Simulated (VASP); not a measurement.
# TaTi (Cmm2) in VASP: single point with PBEsol

Aim: the single point of TaTi with PBEsol.

All numbers are computed with VASP 6.6.1; they aren't measurements. Logs are shortened: lines on timing, memory, paths and dates and some standing lists are left out, and cuts for length are marked.

## (1) The cell of the first run

The structure is orthorhombic, space group Cmm2 (No. 35). The conventional cell has a = 3.266 Å, b = 4.595 Å, c = 4.684 Å, α = 90.00°, β = 90.00°, γ = 90.00°. Ti (site symmetry mm2) has 8 Ta at 2.73 to 3.39 Å and 6 Ti at 2.82 to 3.27 Å within 3.6 Å. Within 3.6 Å of Ta (site symmetry mm2) lie 8 Ti at 2.73 to 3.39 Å and 6 Ta at 2.82 to 3.27 Å.

## (2) Single point, PBEsol (all Ta atoms moved -0.150 Å, as atom 2 along Cartesian [0 0 1])

INCAR reads:

```
PREC = Accurate
ENCUT = 500
EDIFF = 1E-6
ISMEAR = 0
SIGMA = 0.15
LREAL = F
LASPH = T
NELM = 120
ALGO = Normal
ISIF = 2
LWAVE = F
LCHARG = F
GGA = PS
NBANDS = 18
GGA_COMPAT = F
```

KPOINTS reads:

```
regular mesh
0
Gamma
  18 18 10
```

POSCAR reads:

```
TaTi
1.0
    1.6328756750     -2.2974926500      0.0000000000
    1.6328756750      2.2974926500      0.0000000000
    0.0000000000      0.0000000000      4.6841286900
Ti Ta
1 1
Direct
    0.5000000000      0.5000000000      0.5000000000
    0.0000000000      0.0000000000     -0.0320230314
```

Potentials or basis: VASP PAW PBE potentials, release 64 (Ti_sv, Ta_pv).

Command:

```bash
$ cat potpaw_PBE.64/Ti_sv/POTCAR potpaw_PBE.64/Ta_pv/POTCAR > POTCAR
$ mpirun -np 1 vasp_std > vasp.out
```

OUTCAR:

```text
PREC = Accurate
   ENCUT = 500
   EDIFF = 1E-6
   ISMEAR = 0
   LREAL = F
   LASPH = T
   NELM = 120
   ISIF = 2
   GGA = PS

 ion  position               nearest neighbor table
   1  0.500  0.500  0.500-   2 2.73   2 2.73   2 2.98   2 2.98   2 3.18   2 3.18
   2  0.000  0.000  0.968-   1 2.73   1 2.73   1 2.98   1 2.98   1 3.18   1 3.18

  LATTYP: Found a base centered orthorhombic cell.
 ALAT       =     3.2657513500
 B/A-ratio  =     1.4070223993
 C/A-ratio  =     1.4343188406

  Lattice vectors:

 A1 = (   1.6328756750,  -2.2974926500,   0.0000000000)
 A2 = (   1.6328756750,   2.2974926500,   0.0000000000)
 A3 = (   0.0000000000,   0.0000000000,   4.6841286900)

Analysis of symmetry for initial positions (statically):
=====================================================================
 Subroutine PRICEL returns:
 Original cell was already a primitive cell.

 Routine SETGRP: Setting up the symmetry group for a
 base centered orthorhombic supercell.

 Subroutine GETGRP returns: Found  4 space group operations
 (whereof  4 operations were pure point group operations)
 out of a pool of  8 trial point group operations.

The static configuration has the point symmetry C_2v.

Analysis of symmetry for dynamics (positions and initial velocities):
=====================================================================
 Subroutine PRICEL returns:
 Original cell was already a primitive cell.

 Routine SETGRP: Setting up the symmetry group for a
 base centered orthorhombic supercell.

 Subroutine GETGRP returns: Found  4 space group operations
 (whereof  4 operations were pure point group operations)
 out of a pool of  8 trial point group operations.

The dynamic configuration has the point symmetry C_2v.

 Subroutine INISYM returns: Found  4 space group operations
 (whereof  4 operations are pure point group operations),
 and found     1 'primitive' translations

----------------------------------------------------------------------------------------

                                     Primitive cell

  volume of cell :      35.1452

  direct lattice vectors                    reciprocal lattice vectors
     1.632875675 -2.297492650  0.000000000     0.306208248 -0.217628553  0.000000000
     1.632875675  2.297492650  0.000000000     0.306208248  0.217628553  0.000000000
     0.000000000  0.000000000  4.684128690     0.000000000  0.000000000  0.213486876

  length of vectors
     2.818644257  2.818644257  4.684128690     0.375666978  0.375666978  0.213486876

  position of ions in fractional coordinates (direct lattice)
     0.500000000  0.500000000  0.500000000
     0.000000000  0.000000000  0.967976969

  ion indices of the primitive-cell ions
   primitive index   ion index
                 1           1
                 2           2

----------------------------------------------------------------------------------------

 KPOINTS: regular mesh

Automatic generation of k-mesh.
 Grid dimensions read from file:
 generate k-points for:   18   18   10

 Generating k-lattice:

  Cartesian coordinates                     Fractional coordinates (reciprocal lattice)
     0.017011569 -0.012090475  0.000000000     0.055555556  0.000000000  0.000000000
     0.017011569  0.012090475  0.000000000     0.000000000  0.055555556  0.000000000
     0.000000000  0.000000000  0.021348688     0.000000000  0.000000000  0.100000000

  Length of vectors
     0.020870388  0.020870388  0.021348688

  Shift w.r.t. Gamma in fractional coordinates (k-lattice)
     0.000000000  0.000000000  0.000000000

 Subroutine IBZKPT returns following result:
 ===========================================

 Found    546 irreducible k-points:

 Following reciprocal coordinates:
            Coordinates               Weight
  0.000000  0.000000  0.000000      1.000000
  0.055556 -0.000000  0.000000      4.000000
  0.111111 -0.000000  0.000000      4.000000
  0.166667 -0.000000  0.000000      4.000000
  0.222222  0.000000  0.000000      4.000000
  0.277778  0.000000  0.000000      4.000000
[... 16 lines left out ...]
 -0.277778  0.055556  0.000000      4.000000
 -0.222222  0.055556  0.000000      4.000000
 [... further k-points ...]
   k-points           NKPTS =    546   k-points in BZ     NKDIM =    546   number of bands    NBANDS=     18
   number of dos      NEDOS =    301   number of ions     NIONS =      2
   total plane-waves  NPLWV =  20736
   dimension x,y,z NGX =    24 NGY =   24 NGZ =   36
   dimension x,y,z NGXF=    48 NGYF=   48 NGZF=   72
   ions per type =               1   1
   NGX,Y,Z   is equivalent  to a cutoff of  14.16, 14.16, 12.78 a.u.
   NGXF,Y,Z  is equivalent  to a cutoff of  28.31, 28.31, 25.55 a.u.
 SYSTEM =  unknown system
   PREC   = accura    normal or accurate (medium, high low for compatibility)
   ISTART =      0    job   : 0-new  1-cont  2-samecut
   ICHARG =      2    charge: 1-file 2-atom 10-const
   ISPIN  =      1    spin polarized calculation?
   LNONCOLLINEAR =      F non collinear calculations
   LSORBIT =      F    spin-orbit coupling
   LASPH  =      T    aspherical Exc in radial PAW
   ENCUT  =  500.0 eV  36.75 Ry    6.06 a.u.   5.14  5.14  8.54*2*pi/ulx,y,z
   NELM   =    120;   NELMIN=  2; NELMDL= -5     # of ELM steps
   EDIFF  = 0.1E-05   stopping-criterion for ELM
   LREAL  =      F    real-space projection
   EDIFFG = 0.1E-04   stopping-criterion for IOM
   NSW    =      0    number of steps for IOM
   IBRION =     -1    ionic relax: 0-MD 1-quasi-New 2-CG
   NFREE  =      0    steps in history (QN), initial steepest desc. (CG)
   ISIF   =      2    stress and relaxation
   ISYM   =      2    0-nonsym 1-usesym 2-fastsym
   POTIM  = 0.5000    time-step for ionic-motion
   TEBEG  =    0.0;   TEEND  =   0.0 temperature during run
   PSTRESS=    0.0 pullay stress
   NELECT =      23.0000    total number of electrons
   NUPDOWN=      -1.0000    fix difference up-down
   EMIN   =  10.00;   EMAX   =-10.00  energy-range for DOS
   EFERMI =   0.00;   METHOD = LEGACY
   ISMEAR =     0;   SIGMA  =   0.15  broadening in eV -4-tet -1-fermi 0-gaus
   EFERMI_NEDOS =   21; number of points for ismear=-14 and -15
   IALGO  =     38    algorithm
   IMIX   =      4    mixing-type and parameters
     AMIX     =   0.40;   BMIX     =  1.00
     AMIX_MAG =   1.60;   BMIX_MAG =  1.00
  volume/ion in A,a.u.               =      17.57       118.59
  Fermi-wavevector in a.u.,A,eV,Ry     =   1.421332  2.685927 27.486267  2.020184
  Thomas-Fermi vector in A             =   2.542153
   LORBIT       =      0    0 simple, 1 ext, 2 COOP (PROOUT), +10 PAW based schemes
   GGA     = PS    functional components
   LHFCALC =     F    Hartree Fock is set to
   AEXX    =    0.0000 exact exchange contribution
   IVDW    =     0    specifies the selected vdW correction
   LEPSILON=     F    determine dielectric tensor
   LRPA    =     F    only Hartree local field effects (RPA)
 non-spin polarized calculation
 Gauss-broadening in eV      SIGMA  =   0.15
  energy-cutoff  :      500.00
  volume of cell :       35.15
 maximum number of plane-waves:       912
 NGX is ok and might be reduce to    24
   NGX = 11   NGY = 11   NGZ = 17

 number of electron      22.9999997 magnetization

 Free energy of the ion-electron system (eV)
  ---------------------------------------------------
  ext. energy  EPLUGINS =         0.00000000
  ---------------------------------------------------
  free energy    TOTEN  =       -20.74562109 eV

  energy without entropy =      -20.70655066  energy(sigma->0) =      -20.72608588

 E-fermi :   6.6891     XC(G=0): -12.2219

 val. band max:        6.6869371472   @ k =  -0.3889   0.1667   0.1000
 cond. band min:       6.6899210021   @ k =  -0.4444   0.1667   0.1000
 fundamental gap:      0.0029838549
 Fermi energy:         6.6890715747

 k-point     1 :       0.0000    0.0000    0.0000
  band No.  band energies     occupation
      1     -49.5180      2.00000
      2     -27.1756      2.00000
      3     -26.5588      2.00000
      4     -26.3038      2.00000
      5     -25.6893      2.00000
      6     -25.6206      2.00000
[... 10 lines left out ...]
     17      10.6834      0.00000
     18      11.3703      0.00000

 k-point     2 :       0.0556   -0.0000    0.0000
  band No.  band energies     occupation
      1     -49.5160      2.00000
      2     -27.1685      2.00000
      3     -26.5742      2.00000
      4     -26.3207      2.00000
      5     -25.6913      2.00000
      6     -25.6297      2.00000
[... 10 lines left out ...]
     17      10.6515      0.00000
     18      11.3866      0.00000

 k-point     3 :       0.1111   -0.0000    0.0000
  band No.  band energies     occupation
      1     -49.5100      2.00000
      2     -27.1479      2.00000
      3     -26.6282      2.00000
      4     -26.3588      2.00000
      5     -25.6985      2.00000
      6     -25.6631      2.00000
[... 10 lines left out ...]
     17      10.5934      0.00000
     18      11.3860      0.00000

 k-point     4 :       0.1667   -0.0000    0.0000
  band No.  band energies     occupation
      1     -49.5009      2.00000
      2     -27.1158      2.00000
      3     -26.7319      2.00000
      4     -26.3941      2.00000
      5     -25.7336      2.00000
      6     -25.7015      2.00000
[... 10 lines left out ...]
     17      10.5923      0.00000
     18      11.3189      0.00000

 k-point     5 :       0.2222    0.0000    0.0000
  band No.  band energies     occupation
      1     -49.4897      2.00000
      2     -27.0760      2.00000
      3     -26.8753      2.00000
      4     -26.4171      2.00000
      5     -25.8129      2.00000
      6     -25.7174      2.00000
[... 10 lines left out ...]
     17      10.7153      0.00000
     18      11.1960      0.00000

 k-point     6 :       0.2778    0.0000    0.0000
  band No.  band energies     occupation
      1     -49.4777      2.00000
      2     -27.0501      2.00000
      3     -27.0164      2.00000
      4     -26.4315      2.00000
      5     -25.8994      2.00000
      6     -25.7339      2.00000
[... 10 lines left out ...]
     17      10.9653      0.00000
     18      11.0563      0.00000

 k-point     7 :       0.3333   -0.0000    0.0000
  band No.  band energies     occupation
      1     -49.4664      2.00000
      2     -27.1877      2.00000
      3     -26.9865      2.00000
      4     -26.4407      2.00000
      5     -25.9801      2.00000
      6     -25.7509      2.00000
[... 10 lines left out ...]
     17      10.8715      0.00000
     18      11.3482      0.00000

 k-point     8 :       0.3889    0.0000    0.0000
  band No.  band energies     occupation
      1     -49.4571      2.00000
      2     -27.3087      2.00000
      3     -26.9516      2.00000
      4     -26.4464      2.00000
      5     -26.0452      2.00000
      6     -25.7660      2.00000
[... 10 lines left out ...]
     17      10.8887      0.00000
     18      11.6839      0.00000
[... 229 lines left out ...]
     17      11.2731      0.00000
     18      12.3157      0.00000

 k-point    20 :      -0.4444    0.0556    0.0000
  band No.  band energies     occupation
      1     -49.4502      2.00000
      2     -27.3747      2.00000
      3     -26.9343      2.00000
      4     -26.4732      2.00000
      5     -26.0782      2.00000
      6     -25.7668      2.00000
[... 10 lines left out ...]
     17      10.9594      0.00000
     18      12.2573      0.00000

 k-point    21 :      -0.3889    0.0556    0.0000
  band No.  band energies     occupation
      1     -49.4567      2.00000
      2     -27.2905      2.00000
      3     -26.9628      2.00000
      4     -26.4667      2.00000
      5     -26.0329      2.00000
      6     -25.7517      2.00000
[... 10 lines left out ...]
     17      10.8176      0.00000
     18      11.7951      0.00000

 k-point    22 :      -0.3333    0.0556    0.0000
  band No.  band energies     occupation
      1     -49.4663      2.00000
      2     -27.1650      2.00000
      3     -27.0005      2.00000
      4     -26.4591      2.00000
      5     -25.9657      2.00000
      6     -25.7343      2.00000
[... 10 lines left out ...]
     17      11.0163      0.00000
     18      11.1254      0.00000

 k-point    23 :      -0.2778    0.0556    0.0000
  band No.  band energies     occupation
      1     -49.4777      2.00000
      2     -27.0515      2.00000
      3     -27.0034      2.00000
      4     -26.4502      2.00000
      5     -25.8840      2.00000
      6     -25.7174      2.00000
[... 10 lines left out ...]
     17      10.5169      0.00000
     18      11.2570      0.00000

 k-point    24 :      -0.2222    0.0556    0.0000
  band No.  band energies     occupation
      1     -49.4895      2.00000
      2     -27.0887      2.00000
      3     -26.8473      2.00000
      4     -26.4389      2.00000
      5     -25.7973      2.00000
      6     -25.7031      2.00000
[... 10 lines left out ...]
     17      10.1945      0.00000
     18      11.4896      0.00000

 [... further k-points ...]

------------------------ aborting loop because EDIFF is reached ----------------------------------------

  FORCE on cell =-STRESS in cart. coord.  units (eV):
  Direction    XX          YY          ZZ          XY          YZ          ZX
  --------------------------------------------------------------------------------------
  -------------------------------------------------------------------------------------
  Total       -0.6681269     -0.6338091     -0.9640612      0.0000000      0.0000000      0.0000000
  in kB      -30.4581457    -28.8936875    -43.9490109      0.0000000      0.0000000      0.0000000
  external PRESSURE =     -34.4336147 kB  Pullay stress =       0.0000000 kB

 VOLUME and BASIS-vectors are now :
 -----------------------------------------------------------------------------
  energy-cutoff  :      500.00
  volume of cell :       35.15
      direct lattice vectors                 reciprocal lattice vectors
     1.632875675 -2.297492650  0.000000000     0.306208248 -0.217628553  0.000000000
     1.632875675  2.297492650  0.000000000     0.306208248  0.217628553  0.000000000
     0.000000000  0.000000000  4.684128690     0.000000000  0.000000000  0.213486876

 POSITION                                       TOTAL-FORCE (eV/Angst)
 -----------------------------------------------------------------------------------
      1.63288      0.00000      2.34206         0.000000      0.000000     -0.546894
      0.00000      0.00000      4.53413        -0.000000      0.000000      0.546894
 -----------------------------------------------------------------------------------
    total drift:                                0.000000      0.000000     -0.000041

  FREE ENERGIE OF THE ION-ELECTRON SYSTEM (eV)
  ---------------------------------------------------
  free  energy   TOTEN  =       -20.7456210926 eV

  energy  without entropy=      -20.7065506578  energy(sigma->0) =      -20.72608588
```

It took 7.1 min on 1 thread of Oxide Virtual Turin-like, shared host; peak memory 0.41 GiB.

Results:

```
Free energy            : -20.7456 eV
Pressure               : -3.4 GPa
Largest force          : 0.547 eV/Å
Band gap on the k mesh : zero (an odd number of electrons rules out a gap without spin polarisation)
```

Forces on the atoms (eV/Å):
```
Ti   0.000  0.000 -0.547
Ta   0.000  0.000  0.547
```

Stress tensor (GPa, compression positive):
```
-3.05  0.00  0.00
 0.00 -2.89  0.00
 0.00  0.00 -4.39
```

Levels at points of the mesh, in eV from the Fermi level:
```csv
k point,band 7,band 8,band 9,band 10,band 11,band 12,band 13,band 14,band 15,band 16
"(0.00, 0.00, 0.00)",-32.25,-7.10,-3.49,-1.15,0.60,0.81,0.95,1.51,2.79,2.86
"(0.50, 0.00, 0.00)",-32.31,-3.25,-1.84,-1.47,-0.77,-0.49,0.07,2.55,3.10,3.90
"(0.50, 0.50, 0.00)",-32.35,-3.83,-3.02,-2.69,-0.91,1.50,3.04,3.55,4.11,4.99
"(0.00, 0.00, 0.50)",-32.25,-5.82,-4.03,-0.74,-0.58,0.24,0.77,2.17,2.47,2.83
"(0.50, 0.00, 0.50)",-32.29,-3.71,-3.40,-1.20,-0.64,1.20,1.61,2.78,2.97,3.97
"(0.50, 0.50, 0.50)",-32.43,-3.18,-2.09,-1.62,-0.86,0.66,1.62,1.71,2.20,4.13
```

Caveat: the cell differs from its parent crystal (all Ta atoms moved -0.150 Å, as atom 2 along Cartesian [0 0 1]); the cell stands under tension; the PAW data sets were made with another functional, which shifts forces and pressure a little; spin-orbit coupling is left out, which moves the levels of the heavy elements.
